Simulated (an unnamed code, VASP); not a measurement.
# SiS2: VASP beside the unnamed code, part 2 of 2

One calculation is typed for both programs; each brings its own data sets. How far apart do they land? The cell is taken from a series of runs on this material, whose earlier steps may have relaxed, scaled, displaced or heated it; both programs get it as it stands.

VASP 6.6.1 and the unnamed code.

So far: The structure; VASP: relaxation of cell and atoms, PBEsol with D3(BJ).

## (3) the unnamed code: relaxation of cell and atoms, PBEsol with D3(BJ)

Level of this step: the unnamed code beside VASP: Kohn-Sham DFT, plane waves, PBEsol with D3(BJ) (unnamed code).

The unnamed code runs on its default PAW (the set named soft_2) files.

The same cell, functional and mesh now go to the unnamed code, which takes its cutoff from its data sets.

Input file input.yaml:

```yaml
crystal:
  lattice:
    - [-2.6454483323, 2.6454483323, 4.3486795926]
    - [2.6454483323, -2.6454483323, 4.3486795926]
    - [2.6454483323, 2.6454483323, -4.3486795926]
  atoms:
    - { symbol: Si, position: [0.0, 0.0, 0.0] }
    - { symbol: Si, position: [0.75, 0.25, 0.5] }
    - { symbol: S, position: [0.375, 0.3651654536, 0.4901654536] }
    - { symbol: S, position: [0.6348345464, 0.125, 0.0098345464] }
    - { symbol: S, position: [0.875, 0.8848345464, 0.5098345464] }
    - { symbol: S, position: [0.1151654536, 0.625, 0.9901654536] }
kpoints:
  mp_grid: { grid: [8, 8, 8] }
hamiltonian:
  xc: pbesol
  dispersion: d3bj
scf:
  occupations: { method: fixed }
output:
  forces: true
  stress: true
  eigenvalues: true
relax:
  adjacent_minimum: "off"
  f_tol: 0.001
  max_steps: 60
  cell: { stress_tol: 0.01 }
```

Command:

```console
> dft run input.yaml --threads 4 --pin off --max-ram 7168MiB --backend cpu --events-out ev --progress --plain --runs-dir out
```

Numbers of over 12 decimals in the logs are rounded to 6 here.

The log of the run:

```text
Engine: dft, aarch64-unknown-linux-gnu
Pseudopotentials: kind: paw
Pseudopotential: Si, paw, valence charge 4, recommended cutoff 420 eV (normal), Si.paw
Pseudopotential: S, paw, valence charge 6, recommended cutoff 420 eV (normal), S.paw
Functional definition: PBEsol
  exchange = pbesol_x
  correlation = pbesol_c
Crystal: 6 atoms, lattice volume = 121.735 Å³
Basis set: ecut = 420 eV, 2383 PW (Γ), exchange–correlation on 80×80×80 points (8 copies of the dense FFT grid, shifted against one another)
Bands: 22, of which v1, the nominal top of the filled ones, is band 16 counted from 1 (15 counted from 0)
Symmetry: 8 space group operations
Space group: I-42d (ITA 122), of the structure as read, at distance tolerance 5.0e-5 Å
k-points: 59 of 512 (time reversal used)
Non-local potential: Si, projectors of the file, l = 0: 2, l = 1: 2, l = 2: 2
Non-local potential: S, projectors of the file, l = 0: 2, l = 1: 2, l = 2: 2
PAW form: soft (Blöchl's): semilocal exchange-correlation on the pseudo side does not see the compensation charge
PAW frozen core: Si, regenerated for the run's functional, and the local potential with it (the file was generated under x = pbe(κ = 0.804, μ = 0.219515), c = pbe(β = 0.066725))
PAW frozen core: S, regenerated for the run's functional, and the local potential with it (the file was generated under x = pbe(κ = 0.804, μ = 0.219515), c = pbe(β = 0.066725))
PAW one-centre angular grid: Si, 110 points (default); XC on 64 Gauss nodes
PAW one-centre angular grid: S, 110 points (default); XC on 64 Gauss nodes
Initial density: superposition of atomic densities (neutral atoms: chi_scale 0, normalization atom), corrected by the library's trained network
Initial wavefunctions: pseudopotential atomic-orbital guess
Functional: x = pbesol(κ = 0.804, μ = 0.123457), c = pbesol(β = 0.046)
SCF iter   1: F=—  HF=-4787.893644 eV  |F-HF|=—  |Δ(HF+E_count)|=         —  Δρ=3.81e-3  dr2=2.41e-2  ethr=1.77e-3  ⟨swp⟩=5.2  Hψ=6501  notcnv=0  defer=232
preconditioner: auto → none  [insulator: Δε(μ)=2.489 eV  Ē_g=10.046 eV  n_scr=14 (ndim 8)  ℏωp=19.0 eV  f_vac=0.000  ε∞_Penn≈4.6]
SCF iter   2: F=—  HF=-4787.886562 eV  |F-HF|=—  |Δ(HF+E_count)|=   7.08e-3  Δρ=1.26e-3  dr2=1.88e-3  ethr=7.52e-5  ⟨swp⟩=2.6  Hψ=2729  notcnv=0  defer=236
SCF iter   3: F=—  HF=-4787.886865 eV  |F-HF|=—  |Δ(HF+E_count)|=   3.04e-4  Δρ=5.79e-4  dr2=3.52e-4  ethr=5.86e-6  ⟨swp⟩=2.1  Hψ=2014  notcnv=0  defer=236
SCF iter   4: F=—  HF=-4787.887006 eV  |F-HF|=—  |Δ(HF+E_count)|=   1.40e-4  Δρ=1.52e-4  dr2=2.73e-5  ethr=1.10e-6  ⟨swp⟩=2.0  Hψ=1847  notcnv=0  defer=208
SCF iter   5: F=—  HF=-4787.887023 eV  |F-HF|=—  |Δ(HF+E_count)|=   1.74e-5  Δρ=4.54e-5  dr2=1.21e-6  ethr=8.53e-8  ⟨swp⟩=2.1  Hψ=1834  notcnv=0  defer=107
SCF iter   6: F=-4787.887025 eV  HF=-4787.887025 eV  |F-HF|=1.08e-8  |Δ(HF+E_count)|=   1.62e-6  Δρ=4.44e-6  dr2=1.44e-8  ethr=3.13e-10  ⟨swp⟩=10.5  Hψ=9015  notcnv=0
SCF 1 converged in 6 iterations: F = -4787.887025 eV  dr2 = 1.44e-8
  greatest PAW one-centre occupation: 0.863 electrons in one spin orbital (limit 2), on the S atom at site 5 (counted from 0), in its partial waves of l = 0
relax step   1: F+E_penalty+E_count = -4787.88702460 eV  Δ(F+E_penalty+E_count) = +0.000e0 eV  max|allowed force component| = 5.163e-4 eV/Å  Δτ_max = 0.0000 Å  P = -0.004 GPa  Ω = 121.735 Å³  (6 SCF iters, dr2 threshold 1.00e-7 eV, accepted)
Initial density: handed on by an earlier stage of this run
Initial wavefunctions: pseudopotential atomic-orbital guess (no wavefunctions were taken with the density)
iter 1 solved again at ethr=5.90e-7 eV; its pass at ethr=3.10e-3 eV (dr2=1.89e-4 eV) is discarded
SCF iter   1: F=—  HF=-4787.887016 eV  |F-HF|=—  |Δ(HF+E_count)|=         —  Δρ=4.40e-6  dr2=1.49e-8  ethr=5.90e-7  ⟨swp⟩=3.1  Hψ=9772  notcnv=0  defer=236
eigensolver tolerance schedule: the retry pair's looser diagonalisation over-reported the residual by 12666.39 of it (diagonalisation noise at an unbounded share of the residual, at the tolerance the schedule requests for it); recorded, not acted on — ethr = c·dr2/N_el stays at c = 1.0e-1
preconditioner: auto → none  [insulator: Δε(μ)=2.532 eV  Ē_g=10.069 eV  n_scr=14 (ndim 8)  ℏωp=19.0 eV  f_vac=0.000  ε∞_Penn≈4.6]
SCF iter   2: F=—  HF=-4787.887025 eV  |F-HF|=—  |Δ(HF+E_count)|=   8.84e-6  Δρ=2.32e-6  dr2=4.23e-9  ethr=4.65e-11  ⟨swp⟩=3.4  Hψ=2727  notcnv=0  defer=217
SCF iter   3: F=—  HF=-4787.887025 eV  |F-HF|=—  |Δ(HF+E_count)|=   3.37e-9  Δρ=1.09e-6  dr2=9.97e-10  ethr=1.32e-11  ⟨swp⟩=2.0  Hψ=1891  notcnv=0  defer=217
SCF iter   4: F=—  HF=-4787.887025 eV  |F-HF|=—  |Δ(HF+E_count)|=   1.24e-9  Δρ=1.24e-7  dr2=1.79e-11  ethr=3.11e-12  ⟨swp⟩=2.0  Hψ=1877  notcnv=0  defer=217
SCF iter   5: F=-4787.887025 eV  HF=-4787.887025 eV  |F-HF|=0.00e0  |Δ(HF+E_count)|=  2.73e-12  Δρ=4.31e-8  dr2=1.34e-12  ethr=1.00e-12  ⟨swp⟩=13.2  Hψ=8854  notcnv=0
SCF 2 converged in 5 iterations: F = -4787.887025 eV  dr2 = 1.34e-12
  greatest PAW one-centre occupation: 0.863 electrons in one spin orbital (limit 2), on the S atom at site 3 (counted from 0), in its partial waves of l = 0
relax step   2: F+E_penalty+E_count = -4787.88702460 eV  Δ(F+E_penalty+E_count) = -4.395e-9 eV  max|allowed force component| = 5.343e-4 eV/Å  Δτ_max = 0.0000 Å  P = -0.004 GPa  Ω = 121.735 Å³  stress off target by 6.73e-3 GPa  SCF on the basis re-selected at this cell (its energy is not comparable with the rows above)  (5 SCF iters)
basis re-selected at this cell: Δ(F+E_penalty+E_count) = -4.395e-9 eV, ΔP = +0.000 GPa vs the last step (what re-selecting the basis moved, of the pressure what is left beyond the Pulay correction that the steps carried, after the strain that the cell walked since its last selection, with what the two solves' SCF thresholds leave and, on support functions, any second-order correction that the steps lacked; it is no m [...]
SCF converged after 5 iterations
Free energy (F): -4787.887025 eV
Harris-Foulkes:  -4787.887025 eV  (|F-HF|=0.00e0)
Internal energy: -4787.887025 eV  (E = F + TS)
E sigma→0 (E₀):  -4787.887025 eV
Fermi energy:    4.673844 eV
--- Per-component energies (eV) ---
  E_band       = -24.615249
  E_kinetic    = 514.045717
  E_local      = -597.840887  (includes V_loc(G=0)·N_el)
  E_nonlocal   = 165.260061
  E_hartree    = 182.252131
  E_xc         = -495.652694
  E_vxc        = -445.489608  (∫ρ·V_xc dr)
  E_paw        = -3334.701627  (= ΣΔE_a)
  E_vpaw       = -25.094814  (= ΣTr[D̂ρ^β])
  E_aug_tail   = 0.000017  (compensation charges beyond the density's cutoff)
  E_ewald      = -1220.101943
  E_disp       = -1.458719  (pairwise vdW)
  E_core_change = 0.310919  (= ΣΔE_core)
  E_smearing   = -0.000000  (= −TS)
  E_closure    = -0.000000  (closes the sum)
  Σ components = -4787.887025   (vs F -4787.887025, Δ=0.00e0)
--- Forces (eV/Å), atoms counted from 1 ---
  atom   1  Si     0.00000000    -0.00000000     0.00000000
  atom   2  Si     0.00000000    -0.00000000     0.00000000
  atom   3  S      0.00053431    -0.00000000     0.00000000
  atom   4  S     -0.00000000    -0.00053431    -0.00000000
  atom   5  S     -0.00053431    -0.00000000     0.00000000
  atom   6  S     -0.00000000     0.00053431     0.00000000
  max |Σ_I F_I| component: 1.51e-16 eV/Å
--- Stress (GPa, compression-positive) ---
       -0.006728       0.000000      -0.000000
       -0.000000      -0.006728       0.000000
       -0.000000       0.000000       0.001801
  P = ⅓ Tr σ = -0.0039 GPa (-0.039 kbar)
--- Band table (eV; the first three rows and the last of 59) ---
  k-point 0: bands = [... 12 lower, 2.8926, 4.2816, 4.2816, 4.6233, 7.2058, 8.3150, 8.8459, 10.2599, ... 2 higher]
  k-point 1: bands = [... 12 lower, 3.0114, 3.8405, 4.2290, 4.4293, 7.4775, 8.6978, 9.1497, 10.0916, ... 2 higher]
  k-point 2: bands = [... 12 lower, 3.0777, 3.8057, 3.9553, 4.1467, 7.9075, 9.1393, 9.3986, 9.9131, ... 2 higher]
  k-point 58: bands = [... 12 lower, 2.7856, 2.7856, 4.2998, 4.2998, 7.7555, 7.7555, 7.7853, 7.7853, ... 2 higher]
--- Relaxed structure (1 steps of the walk, 1 accepted, 1 SCFs on fresh bases) ---
  F+E_penalty+E_count = -4787.88702460 eV   max|allowed force component| = 5.343e-4 eV/Å   (the final SCF, on the basis selected at the relaxed cell)
  cell:  # Å, volume = 121.7351 Å³
    - [-2.6454483323, 2.6454483323, 4.3486795926]
    - [2.6454483323, -2.6454483323, 4.3486795926]
    - [2.6454483323, 2.6454483323, -4.3486795926]
  atoms:
    - { symbol: Si, position: [0.0, 0.0, 0.0] }
    - { symbol: Si, position: [0.75, 0.25, 0.500000] }
    - { symbol: S, position: [0.375000, 0.365165, 0.490165] }
    - { symbol: S, position: [0.6348345464, 0.125000, 0.00983455] }
    - { symbol: S, position: [0.875, 0.8848345464, 0.509835] }
    - { symbol: S, position: [0.1151654536, 0.625000, 0.990165] }
```

It took 33 s on 4 threads of Arm Neoverse N1, shared host.

In the SCF lines HF is the Harris–Foulkes energy and dr2 the Hartree energy of the density residual, in eV; the loop may stop once dr2 is under the threshold and the program's other checks hold. Hψ counts applications of the Hamiltonian.

## (4) Side by side

Known differences besides the potentials themselves: fixed occupations in the unnamed code, narrow Gaussian smearing in VASP; the cutoff is 420 eV in the unnamed code and 500 eV in VASP; the unnamed code makes its cores anew for this functional, VASP keeps those of its PBE data sets; the unnamed code adds a Pulay correction to the stress that steers its cell, VASP none. Total energies have different zeros and are not compared.

Compared:

| quantity | unnamed code | VASP | difference |
| --- | --- | --- | --- |
| volume (Å³) | 121.74 | 121.61 | +0.10 % |
| edge a after relaxation, in the typed setting (Å) | 5.737 | 5.735 | +0.03 % |

## (5) Outcome

| Item | Value |
| --- | --- |
| difference in volume (relaxation of cell and atoms, PBEsol with D3(BJ)) | 0.10 % |

**Reading.** The difference in volume is 0.10 % (relaxation of cell and atoms, PBEsol with D3(BJ)), within the 1.2 % picked in this series as the mark of a large difference, as far as the stopping tolerances let one tell. Such differences can come from data sets, numerical settings and the points named under the comparisons, not from the functional's error against experiment.

[Lines on the potential files, build, host, timing and source positions are cut from VASP's logs without a mark.]

[Logs are printed without paths, hosts, clocks, repeated set-up lines and the standing remarks that a program may print on its own settings, such as how far it seeks lower states.]

[Hosts, paths, dates, database ids (printed as entryN), source tags and the programs' standing remarks are cut or masked in the printed files.]

[VASP runs that did not converge can be left out without a line of their own.]
